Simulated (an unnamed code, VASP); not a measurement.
# Cross-check of AlN between VASP and the unnamed code

Aim: how closely do two programs agree when they are given the same cell, functional and k mesh? The structure shown is the end of the unnamed-code relaxation below.

Calculated with the unnamed code; plane waves, with VASP 6.6.1 beside it; PBE.

**1. The structure**

Symmetry: I-4m2, No. 119, tetragonal system. Conventional cell: a = 3.124 Å, b = 3.124 Å, c = 4.358 Å, α = 90.00°, β = 90.00°, γ = 90.00°. Nearest to N lie 4 Al at 1.90 Å. Nearest to Al lie 4 N at 1.90 Å. Farther neighbours and most contacts between anions are not listed.

**2. The unnamed code: relaxation, PBE**

The unnamed code runs on its PAW soft_1 files.

This run makes the geometry at which the two programs are then compared.

The input, input.yaml:

```yaml
crystal:
  lattice:
    - [0.0, 2.2012582252, 2.1792456429]
    - [2.2012582252, 0.0, 2.1792456429]
    - [2.2012582252, 2.2012582252, 0.0]
  atoms:
    - { symbol: "N", position: [0.25, 0.25, 0.25] }
    - { symbol: Al, position: [0.0, 0.0, 0.0] }
  conventional_axes: [[-1, 1, 1], [1, -1, 1], [1, 1, -1]]
kpoints:
  mp_grid: { grid: [12, 12, 12] }
hamiltonian:
  xc: pbe
  pseudopotentials: { kind: paw, paw: { folder: soft_1 } }
scf:
  occupations: { method: fixed }
output:
  forces: true
  stress: true
  eigenvalues: true
relax:
  adjacent_minimum: "off"
  f_tol: 0.001
  max_steps: 60
  cell: { stress_tol: 0.01, fix: [c, angles] }
```

Command:

```sh
dft run input.yaml --threads 4 --pin off --max-ram 10240MiB --backend cpu --events-out ev --progress --plain --runs-dir out
```

Numbers of over 12 decimals in the logs are rounded to 6 here.

The program printed:

```text
Engine: dft, aarch64-unknown-linux-gnu
Pseudopotentials: kind: paw
Pseudopotential: N, paw, valence charge 5, recommended cutoff 420 eV (normal), soft_1/N.paw
Pseudopotential: Al, paw, valence charge 3, recommended cutoff 420 eV (normal), soft_1/Al.paw
Functional definition: PBE
  parameter kappa = 0.804
  parameter beta = 0.066725
  exchange = pbe_x(kappa = kappa, mu = beta*pi^2/3)
  correlation = pbe_c(beta = beta)
Crystal: 2 atoms, lattice volume = 21.119 Å³
Basis set: ecut = 420 eV, 411 PW (Γ), exchange–correlation on 48×48×48 points (8 copies of the dense FFT grid, shifted against one another)
Bands: 8, of which v1, the nominal top of the filled ones, is band 4 counted from 1 (3 counted from 0)
Symmetry: 8 space group operations
Space group: I-4m2 (ITA 119), of the structure as read, at distance tolerance 2.8e-5 Å
k-points: 163 of 1728 (time reversal used)
Non-local potential: N, projectors of the file, l = 0: 2, l = 1: 2, l = 2: 1
Non-local potential: Al, projectors of the file, l = 0: 2, l = 1: 2, l = 2: 1
PAW form: soft (Blöchl's): semilocal exchange-correlation on the pseudo side does not see the compensation charge
PAW one-centre angular grid: N, 110 points (default); XC on 64 Gauss nodes
PAW one-centre angular grid: Al, 110 points (default); XC on 64 Gauss nodes
Initial density: superposition of atomic densities (chi_scale 0.1, normalization cell, long waves kept (reshape's long-wave potential 0.00 eV rms))
Initial wavefunctions: pseudopotential atomic-orbital guess
Functional: x = pbe(κ = 0.804, μ = 0.219515), c = pbe(β = 0.066725)
SCF iter   1: F=—  HF=-925.634466 eV  |F-HF|=—  |Δ(HF+E_count)|=         —  Δρ=1.37e-1  dr2=4.87e0  ethr=3.10e-3  ⟨swp⟩=4.0  Hψ=8429  notcnv=0  defer=28
preconditioner: auto → none  [insulator: Δε(μ)=5.303 eV  Ē_g=16.419 eV  n_scr=0 (ndim 8)  ℏωp=22.9 eV  f_vac=0.000  ε∞_Penn≈2.9]
SCF iter   2: F=—  HF=-924.438235 eV  |F-HF|=—  |Δ(HF+E_count)|=    1.20e0  Δρ=7.78e-2  dr2=7.77e-1  ethr=3.10e-3  ⟨swp⟩=2.7  Hψ=4073  notcnv=0  defer=245
SCF iter   3: F=—  HF=-924.221723 eV  |F-HF|=—  |Δ(HF+E_count)|=   2.17e-1  Δρ=2.32e-2  dr2=5.77e-2  ethr=3.10e-3  ⟨swp⟩=2.3  Hψ=2823  notcnv=0  defer=268
SCF iter   4: F=—  HF=-924.214967 eV  |F-HF|=—  |Δ(HF+E_count)|=   6.76e-3  Δρ=1.35e-3  dr2=1.81e-4  ethr=7.21e-4  ⟨swp⟩=2.0  Hψ=1856  notcnv=0  defer=324
SCF iter   5: F=—  HF=-924.214911 eV  |F-HF|=—  |Δ(HF+E_count)|=   5.64e-5  Δρ=4.06e-4  dr2=8.83e-6  ethr=2.27e-6  ⟨swp⟩=2.7  Hψ=2093  notcnv=0  defer=324
SCF iter   6: F=—  HF=-924.214887 eV  |F-HF|=—  |Δ(HF+E_count)|=   2.34e-5  Δρ=2.86e-5  dr2=1.04e-7  ethr=1.10e-7  ⟨swp⟩=2.0  Hψ=1938  notcnv=0  defer=14
SCF iter   7: F=-924.214888 eV  HF=-924.214888 eV  |F-HF|=3.28e-9  |Δ(HF+E_count)|=   7.38e-8  Δρ=4.07e-6  dr2=2.05e-9  ethr=1.25e-9  ⟨swp⟩=6.0  Hψ=6850  notcnv=0
SCF 1 converged in 7 iterations: F = -924.214888 eV  dr2 = 2.05e-9
  greatest PAW one-centre occupation: 0.789 electrons in one spin orbital (limit 2), on the N atom at site 0 (counted from 0), in its partial waves of l = 0
relax step   1: F+E_penalty+E_count = -924.21488750 eV  Δ(F+E_penalty+E_count) = +0.000e0 eV  max|allowed force component| = 1.527e-16 eV/Å  Δτ_max = 0.0000 Å  P = +1.972 GPa  Ω = 21.119 Å³  fix = [c, alpha, beta, gamma]  reactions: c +2.826 GPa  (7 SCF iters, dr2 threshold 1.00e-7 eV, accepted)
[...]
relax step   2: F+E_penalty+E_count = -924.21529981 eV  Δ(F+E_penalty+E_count) = -4.123e-4 eV  max|allowed force component| = 1.180e-16 eV/Å  Δτ_max = 0.0000 Å  P = +1.253 GPa  Ω = 21.194 Å³  energy of the carried Pulay correction = -1.214e-4 eV  fix = [c, alpha, beta, gamma]  reactions: c +2.259 GPa  (4 SCF iters, dr2 threshold 2.00e-7 eV, accepted)
[...]
relax step   3: F+E_penalty+E_count = -924.21535208 eV  Δ(F+E_penalty+E_count) = -5.227e-5 eV  max|allowed force component| = 1.457e-16 eV/Å  Δτ_max = 0.0000 Å  P = +0.582 GPa  Ω = 21.265 Å³  energy of the carried Pulay correction = -2.361e-4 eV  fix = [c, alpha, beta, gamma]  reactions: c +1.732 GPa  (4 SCF iters, dr2 threshold 2.00e-7 eV, accepted)
[...]
relax step   4: F+E_penalty+E_count = -924.21560499 eV  Δ(F+E_penalty+E_count) = -2.529e-4 eV  max|allowed force component| = 1.457e-16 eV/Å  Δτ_max = 0.0000 Å  P = +0.607 GPa  Ω = 21.265 Å³  fix = [c, alpha, beta, gamma]  reactions: c +1.746 GPa  stress off target by 3.69e-2 GPa on what of the cell is left free  SCF on the basis re-selected at this cell (its energy is not comparable with the rows above)  (6 SCF iters)
[...]
relax step   5: F+E_penalty+E_count = -924.21559970 eV  Δ(F+E_penalty+E_count) = +5.287e-6 eV  max|allowed force component| = 7.633e-17 eV/Å  Δτ_max = 0.0000 Å  P = +0.574 GPa  Ω = 21.268 Å³  energy of the carried Pulay correction = -5.698e-6 eV  fix = [c, alpha, beta, gamma]  reactions: c +1.721 GPa  (3 SCF iters, dr2 threshold 3.40e-9 eV, accepted)
[...]
relax step   6: F+E_penalty+E_count = -924.21560830 eV  Δ(F+E_penalty+E_count) = -8.594e-6 eV  max|allowed force component| = 6.245e-17 eV/Å  Δτ_max = 0.0000 Å  P = +0.574 GPa  Ω = 21.268 Å³  fix = [c, alpha, beta, gamma]  reactions: c +1.720 GPa  stress off target by 9.42e-4 GPa on what of the cell is left free  SCF on the basis re-selected at this cell (its energy is not comparable with the rows above)  (5 SCF iters)
basis re-selected at this cell: Δ(F+E_penalty+E_count) = -8.594e-6 eV, ΔP = +0.000 GPa vs the last step (what re-selecting the basis moved, of the pressure what is left beyond the Pulay correction that the steps carried, after the strain that the cell walked since its last selection, with what the two solves' SCF thresholds leave and, on support functions, any second-order correction that the steps lacked; it is no m [...]
SCF converged after 5 iterations
Free energy (F): -924.215608 eV
Harris-Foulkes:  -924.215608 eV  (|F-HF|=5.68e-13)
Internal energy: -924.215608 eV  (E = F + TS)
E sigma→0 (E₀):  -924.215608 eV
Fermi energy:    6.787068 eV
--- Per-component energies (eV) ---
  E_band       = 13.932176
  E_kinetic    = 155.839665
  E_local      = -211.045289  (includes V_loc(G=0)·N_el)
  E_nonlocal   = 44.493915
  E_hartree    = 77.647039
  E_xc         = -98.802186
  E_vxc        = -106.661292  (∫ρ·V_xc dr)
  E_paw        = -597.767946  (= ΣΔE_a)
  E_vpaw       = -23.989756  (= ΣTr[D̂ρ^β])
  E_aug_tail   = 0.000862  (compensation charges beyond the density's cutoff)
  E_ewald      = -294.581668
  E_smearing   = -0.000000  (= −TS)
  E_closure    = 0.000000  (closes the sum)
  Σ components = -924.215608   (vs F -924.215608, Δ=0.00e0)
--- Forces (eV/Å), atoms counted from 1 ---
  atom   1  N     -0.00000000    -0.00000000    -0.00000000
  atom   2  Al     0.00000000     0.00000000    -0.00000000
  max |Σ_I F_I| component: 4.16e-17 eV/Å
--- Stress (GPa, compression-positive) ---
        0.000942       0.000000       0.000000
        0.000000       0.000942      -0.000000
        0.000000      -0.000000       1.720475
  P = ⅓ Tr σ = 0.5741 GPa (5.741 kbar)
--- Band table (eV; the first three rows and the last of 163) ---
  k-point 0: bands = ["-8.0954", "6.7324", "6.7324", "6.7871", "10.7564", "19.1173", "19.1326", "19.1326"]
  k-point 1: bands = ["-7.9961", "6.1599", "6.6937", "6.7364", "11.2481", "18.8448", "19.2229", "19.2308"]
  k-point 2: bands = ["-7.7087", "4.9100", "6.5917", "6.6482", "12.1886", "18.2107", "19.2454", "19.3380"]
  k-point 162: bands = ["-5.4627", "2.0045", "4.9333", "4.9333", "10.0252", "15.1062", "20.5940", "22.1451"]
--- Relaxed structure (4 steps of the walk, 4 accepted, 2 SCFs on fresh bases) ---
  F+E_penalty+E_count = -924.21560830 eV   max|allowed force component| = 6.245e-17 eV/Å   (the final SCF, on the basis selected at the relaxed cell)
  cell:  # Å, volume = 21.2681 Å³
    - [0, 2.209002, 2.1792456429]
    - [2.209002, 0, 2.1792456429]
    - [2.209002, 2.209002, 0]
  atoms:
    - { symbol: N, position: [0.250000, 0.250000, 0.250000] }
    - { symbol: Al, position: [0, 0, 0] }
```

Wall time 4.2 s (4 threads of Arm Neoverse V2, shared host); peak memory 0.33 GiB.

**3. VASP: single point, PBE, pair 1**

The same cell, functional and mesh now go to VASP, with its own data sets.

Lines of VASP's logs that name or quote its potential files are left out.

The input, INCAR:

```
SYSTEM = AlN
PREC = Accurate
ENCUT = 600
EDIFF = 1E-06
NELM = 120
ISMEAR = 0
SIGMA = 0.01
LREAL = .FALSE.
ALGO = Normal
GGA = PE
NBANDS = 10
LORBIT = 11
LWAVE = .FALSE.
LCHARG = .FALSE.
ISIF = 2
LASPH = .TRUE.
GGA_COMPAT = .FALSE.
EFERMI = MIDGAP
```

The input, POSCAR:

```
AlN
1.0
    0.0000000000      2.2090022853      2.1792456429
    2.2090022853      0.0000000000      2.1792456429
    2.2090022853      2.2090022853      0.0000000000
N Al
1 1
Direct
    0.2500000000      0.2500000000      0.2500000000
    0.0000000000      0.0000000000      0.0000000000
```

The input, KPOINTS:

```
Automatic mesh
0
Gamma
12 12 12
0 0 0
```

The projector-augmented-wave data sets are N and Al (PBE family, release 64).

Command:

```sh
mpirun -np 1 vasp_std
```

The program printed:

```text
[banner, memory and clock lines left out]
running    1 mpi-ranks, on    1 nodes
 distrk:  each k-point on    1 cores,    1 groups
 distr:  one band on    1 cores,    1 groups

 POSCAR found type information on POSCAR N Al
 POSCAR found :  2 types and       2 ions
 LDA part: xc-table for (Slater+PW92), standard interpolation
 POSCAR, INCAR and KPOINTS ok, starting setup
 FFT: planning ... GRIDC
 FFT: planning ... GRID_SOFT
 FFT: planning ... GRID
 WAVECAR not read
 entering main loop
       N       E                     dE             d eps       ncg     rms          rms(c)
DAV:   1     0.154926326805E+02    0.15493E+02   -0.42470E+03  3276   0.758E+02
DAV:   2    -0.160580130205E+02   -0.31551E+02   -0.30266E+02  3934   0.160E+02
DAV:   3    -0.171840077683E+02   -0.11260E+01   -0.11245E+01  3900   0.306E+01
DAV:   4    -0.171897830011E+02   -0.57752E-02   -0.57749E-02  3700   0.227E+00
DAV:   5    -0.171898520921E+02   -0.69091E-04   -0.69090E-04  3764   0.242E-01    0.852E+00
DAV:   6    -0.148587246432E+02    0.23311E+01   -0.12431E+01  3954   0.198E+01    0.283E+00
DAV:   7    -0.148541351388E+02    0.45895E-02   -0.13711E-01  3544   0.318E+00    0.199E+00
DAV:   8    -0.148487248778E+02    0.54103E-02   -0.25042E-02  3424   0.179E+00    0.521E-01
DAV:   9    -0.148477471443E+02    0.97773E-03   -0.25072E-03  3764   0.351E-01    0.223E-01
DAV:  10    -0.148478103414E+02   -0.63197E-04   -0.47531E-04  3602   0.151E-01    0.236E-02
DAV:  11    -0.148478133446E+02   -0.30032E-05   -0.20892E-05  3704   0.317E-02    0.138E-02
DAV:  12    -0.148478134182E+02   -0.73585E-07   -0.77817E-07  2006   0.798E-03
   1 F= -.14847813E+02 E0= -.14847813E+02  d E =0.000000E+00
```

From OUTCAR (step 3):

```text
ion  position               nearest neighbor table
   1  0.250  0.250  0.250-   2 1.90   2 1.90   2 1.90   2 1.90
   2  0.000  0.000  0.000-   1 1.90   1 1.90   1 1.90   1 1.90

  LATTYP: Found a body centered tetragonal cell.
 ALAT       =     3.1240009912
 C/A-ratio  =     1.3951632212

 Subroutine GETGRP returns: Found  8 space group operations
 (whereof  8 operations were pure point group operations)

The static configuration has the point symmetry D_2d.

 Found    163 irreducible k-points:

   k-points           NKPTS =    163   k-points in BZ     NKDIM =    163   number of bands    NBANDS=     10

   dimension x,y,z NGX =    28 NGY =   28 NGZ =   28
   dimension x,y,z NGXF=    56 NGYF=   56 NGZF=   56

   ENCUT  =  600.0 eV  44.10 Ry    6.64 a.u.   6.20  6.20  6.24*2*pi/ulx,y,z

   NELECT =       8.0000    total number of electrons

 k-points in reciprocal lattice and weights: Automatic mesh
   0.00000000  0.00000000  0.00000000       0.001
   0.08333333  0.00000000  0.00000000       0.005
   0.16666667  0.00000000  0.00000000       0.005
   0.25000000  0.00000000  0.00000000       0.005
   0.33333333  0.00000000  0.00000000       0.005
   0.41666667  0.00000000  0.00000000       0.005
   0.50000000  0.00000000  0.00000000       0.002
   0.08333333  0.08333333  0.00000000       0.001
   0.16666667  0.08333333  0.00000000       0.005
[...]
-0.33333333  0.16666667  0.50000000       0.002
  -0.25000000  0.25000000  0.50000000       0.001

 average (electrostatic) potential at core
       1 -60.1587       2 -71.9021

 E-fermi :   7.4302

 k-point     1 :       0.0000    0.0000    0.0000
  band No.  band energies     occupation
      1      -9.0856      2.00000
      2       5.7595      2.00000
      3       5.7595      2.00000
      4       5.8144      2.00000
      5       9.7916      0.00000
      6      18.1249      0.00000
      7      18.1412      0.00000
      8      18.1412      0.00000
      9      23.0853      0.00000
    ...

 k-point     2 :       0.0833    0.0000    0.0000
  band No.  band energies     occupation
      1      -8.9860      2.00000
      2       5.1869      2.00000
      3       5.7206      2.00000
      4       5.7634      2.00000
      5      10.2820      0.00000
      6      17.8535      0.00000
      7      18.2326      0.00000
      8      18.2398      0.00000
      9      22.1112      0.00000
    ...

 k-point     3 :       0.1667    0.0000    0.0000
  band No.  band energies     occupation
      1      -8.6978      2.00000
      2       3.9350      2.00000
      3       5.6178      2.00000
      4       5.6744      2.00000
      5      11.2197      0.00000
      6      17.2216      0.00000
      7      18.2614      0.00000
      8      18.3523      0.00000
      9      21.4164      0.00000
    ...

  Total       -0.0423925     -0.0423925      0.1870811      0.0000000      0.0000000      0.0000000
  in kB       -3.1935283     -3.1935283     14.0932763      0.0000000      0.0000000      0.0000000
  external PRESSURE =       2.5687399 kB  Pullay stress =       0.0000000 kB

  energy-cutoff  :      600.00
  volume of cell :       21.27
      direct lattice vectors                 reciprocal lattice vectors
     0.000000000  2.209002285  2.179245643    -0.226346529  0.226346529  0.229437192
     2.209002285  0.000000000  2.179245643     0.226346529 -0.226346529  0.229437192
     2.209002285  2.209002285  0.000000000     0.226346529  0.226346529 -0.229437192

 POSITION                                       TOTAL-FORCE (eV/Angst)
 -----------------------------------------------------------------------------------
      1.10450      1.10450      1.08962        -0.000000     -0.000000      0.000000
      0.00000      0.00000      0.00000         0.000000      0.000000     -0.000000
 -----------------------------------------------------------------------------------
    total drift:                                0.000000      0.000000     -0.000000

  FREE ENERGIE OF THE ION-ELECTRON SYSTEM (eV)
  ---------------------------------------------------
  free  energy   TOTEN  =       -14.8478134182 eV

  energy  without entropy=      -14.8478134182  energy(sigma->0) =      -14.84781342

 total charge
# of ion       s       p       d       tot
------------------------------------------
    1        1.220   2.614   0.000   3.834
    2        0.367   0.435   0.000   0.803
--------------------------------------------------
tot          1.587   3.050   0.000   4.637

[... 3 further parts left out ...]
```

The run ends at a pressure of 0.26 GPa.

**4. Differences**

Known differences besides the potentials themselves: fixed occupations in the unnamed code, narrow Gaussian smearing in VASP; the cutoff is 420 eV in the unnamed code and 600 eV in VASP; the unnamed code's pressure holds a Pulay correction, VASP's none. Total energies have different zeros and are not compared.

Compared:

| quantity | unnamed code | VASP | difference |
| --- | --- | --- | --- |
| pressure (GPa) | 0.57 | 0.26 | +0.32 |
| gap on the k mesh (eV) | 3.238 | 3.232 | +0.007 |

A gap on the mesh is an upper bound, since the band edges may lie between its points.

**5. The unnamed code: relaxation, PBE**

This run makes the geometry at which the two programs are then compared. The cell compared in this pair holds 21.21 Å³, against 21.27 Å³ for the pair before.

The structure compared here is the end of the unnamed-code relaxation.

Changes to input.yaml since step 2:

```diff
@@ -2,5 +2,5 @@
   lattice:
-    - [0.0, 2.2012582252, 2.1792456429]
-    - [2.2012582252, 0.0, 2.1792456429]
-    - [2.2012582252, 2.2012582252, 0.0]
+    - [0.0, 2.2090022853, 2.1572330606]
+    - [2.2090022853, 0.0, 2.1572330606]
+    - [2.2090022853, 2.2090022853, 0.0]
   atoms:
```

Command:

```sh
dft run input.yaml --threads 4 --pin off --max-ram 10240MiB --backend cpu --events-out ev --progress --plain --runs-dir out
```

The program printed:

```text
[...]
Crystal: 2 atoms, lattice volume = 21.053 Å³
Basis set: ecut = 420 eV, 411 PW (Γ), exchange–correlation on 48×48×48 points (8 copies of the dense FFT grid, shifted against one another)
Bands: 8, of which v1, the nominal top of the filled ones, is band 4 counted from 1 (3 counted from 0)
Symmetry: 8 space group operations
[...]
k-points: 163 of 1728 (time reversal used)
[...]
P = ⅓ Tr σ = 1.1033 GPa (11.033 kbar)
--- Band table (eV; the first three rows and the last of 163) ---
[...]
--- Relaxed structure (4 steps of the walk, 4 accepted, 2 SCFs on fresh bases) ---
[...]
cell:  # Å, volume = 21.2061 Å³
    - [0, 2.217004, 2.1572330606]
    - [2.217004, 0, 2.1572330606]
    - [2.217004, 2.217004, 0]
  atoms:
    - { symbol: N, position: [0.25, 0.25, 0.25] }
    - { symbol: Al, position: [0, 0, 0] }
[key lines of the parts left out:]
SCF converged after 5 iterations
Free energy (F): -924.212199 eV
Fermi energy:    6.854530 eV
```

Run time: 4.2 s. Hardware: 4 threads of Arm Neoverse V2, shared host; peak memory 0.33 GiB.

**6. VASP: single point, PBE, pair 2**

The same cell, functional and mesh now go to VASP, with its own data sets.

INCAR is that of step 3.

The input, POSCAR:

```
AlN
1.0
    0.0000000000      2.2170036194      2.1572330606
    2.2170036194      0.0000000000      2.1572330606
    2.2170036194      2.2170036194      0.0000000000
N Al
1 1
Direct
    0.2500000000      0.2500000000      0.2500000000
    0.0000000000      0.0000000000      0.0000000000
```

KPOINTS is that of step 3.

Command:

```sh
mpirun -np 1 vasp_std
```

The program printed:

```text
[... set-up lines as in an earlier step ...]
 entering main loop
       N       E                     dE             d eps       ncg     rms          rms(c)
DAV:   1     0.146422159598E+02    0.14642E+02   -0.42645E+03  3292   0.756E+02
DAV:   2    -0.160879164938E+02   -0.30730E+02   -0.29649E+02  3958   0.160E+02
DAV:   3    -0.171851470959E+02   -0.10972E+01   -0.10957E+01  3940   0.302E+01
DAV:   4    -0.171909717973E+02   -0.58247E-02   -0.58242E-02  3698   0.227E+00
[...]
DAV:  10    -0.148444332921E+02   -0.61732E-04   -0.47634E-04  3600   0.151E-01    0.233E-02
DAV:  11    -0.148444365265E+02   -0.32344E-05   -0.21018E-05  3704   0.319E-02    0.138E-02
DAV:  12    -0.148444365964E+02   -0.69814E-07   -0.74699E-07  1968   0.782E-03
   1 F= -.14844437E+02 E0= -.14844437E+02  d E =0.000000E+00
```

(Continued in part 2 of 2.)

[Lines on the potential files, build, host, timing and source positions are cut from VASP's logs without a mark.]

[Logs are printed without paths, hosts, clocks, repeated set-up lines and the standing remarks that a program may print on its own settings, such as how far it seeks lower states.]

[Hosts, paths, dates, database ids (printed as entryN), source tags and the programs' standing remarks are cut or masked in the printed files.]

[VASP runs that did not converge can be left out without a line of their own.]
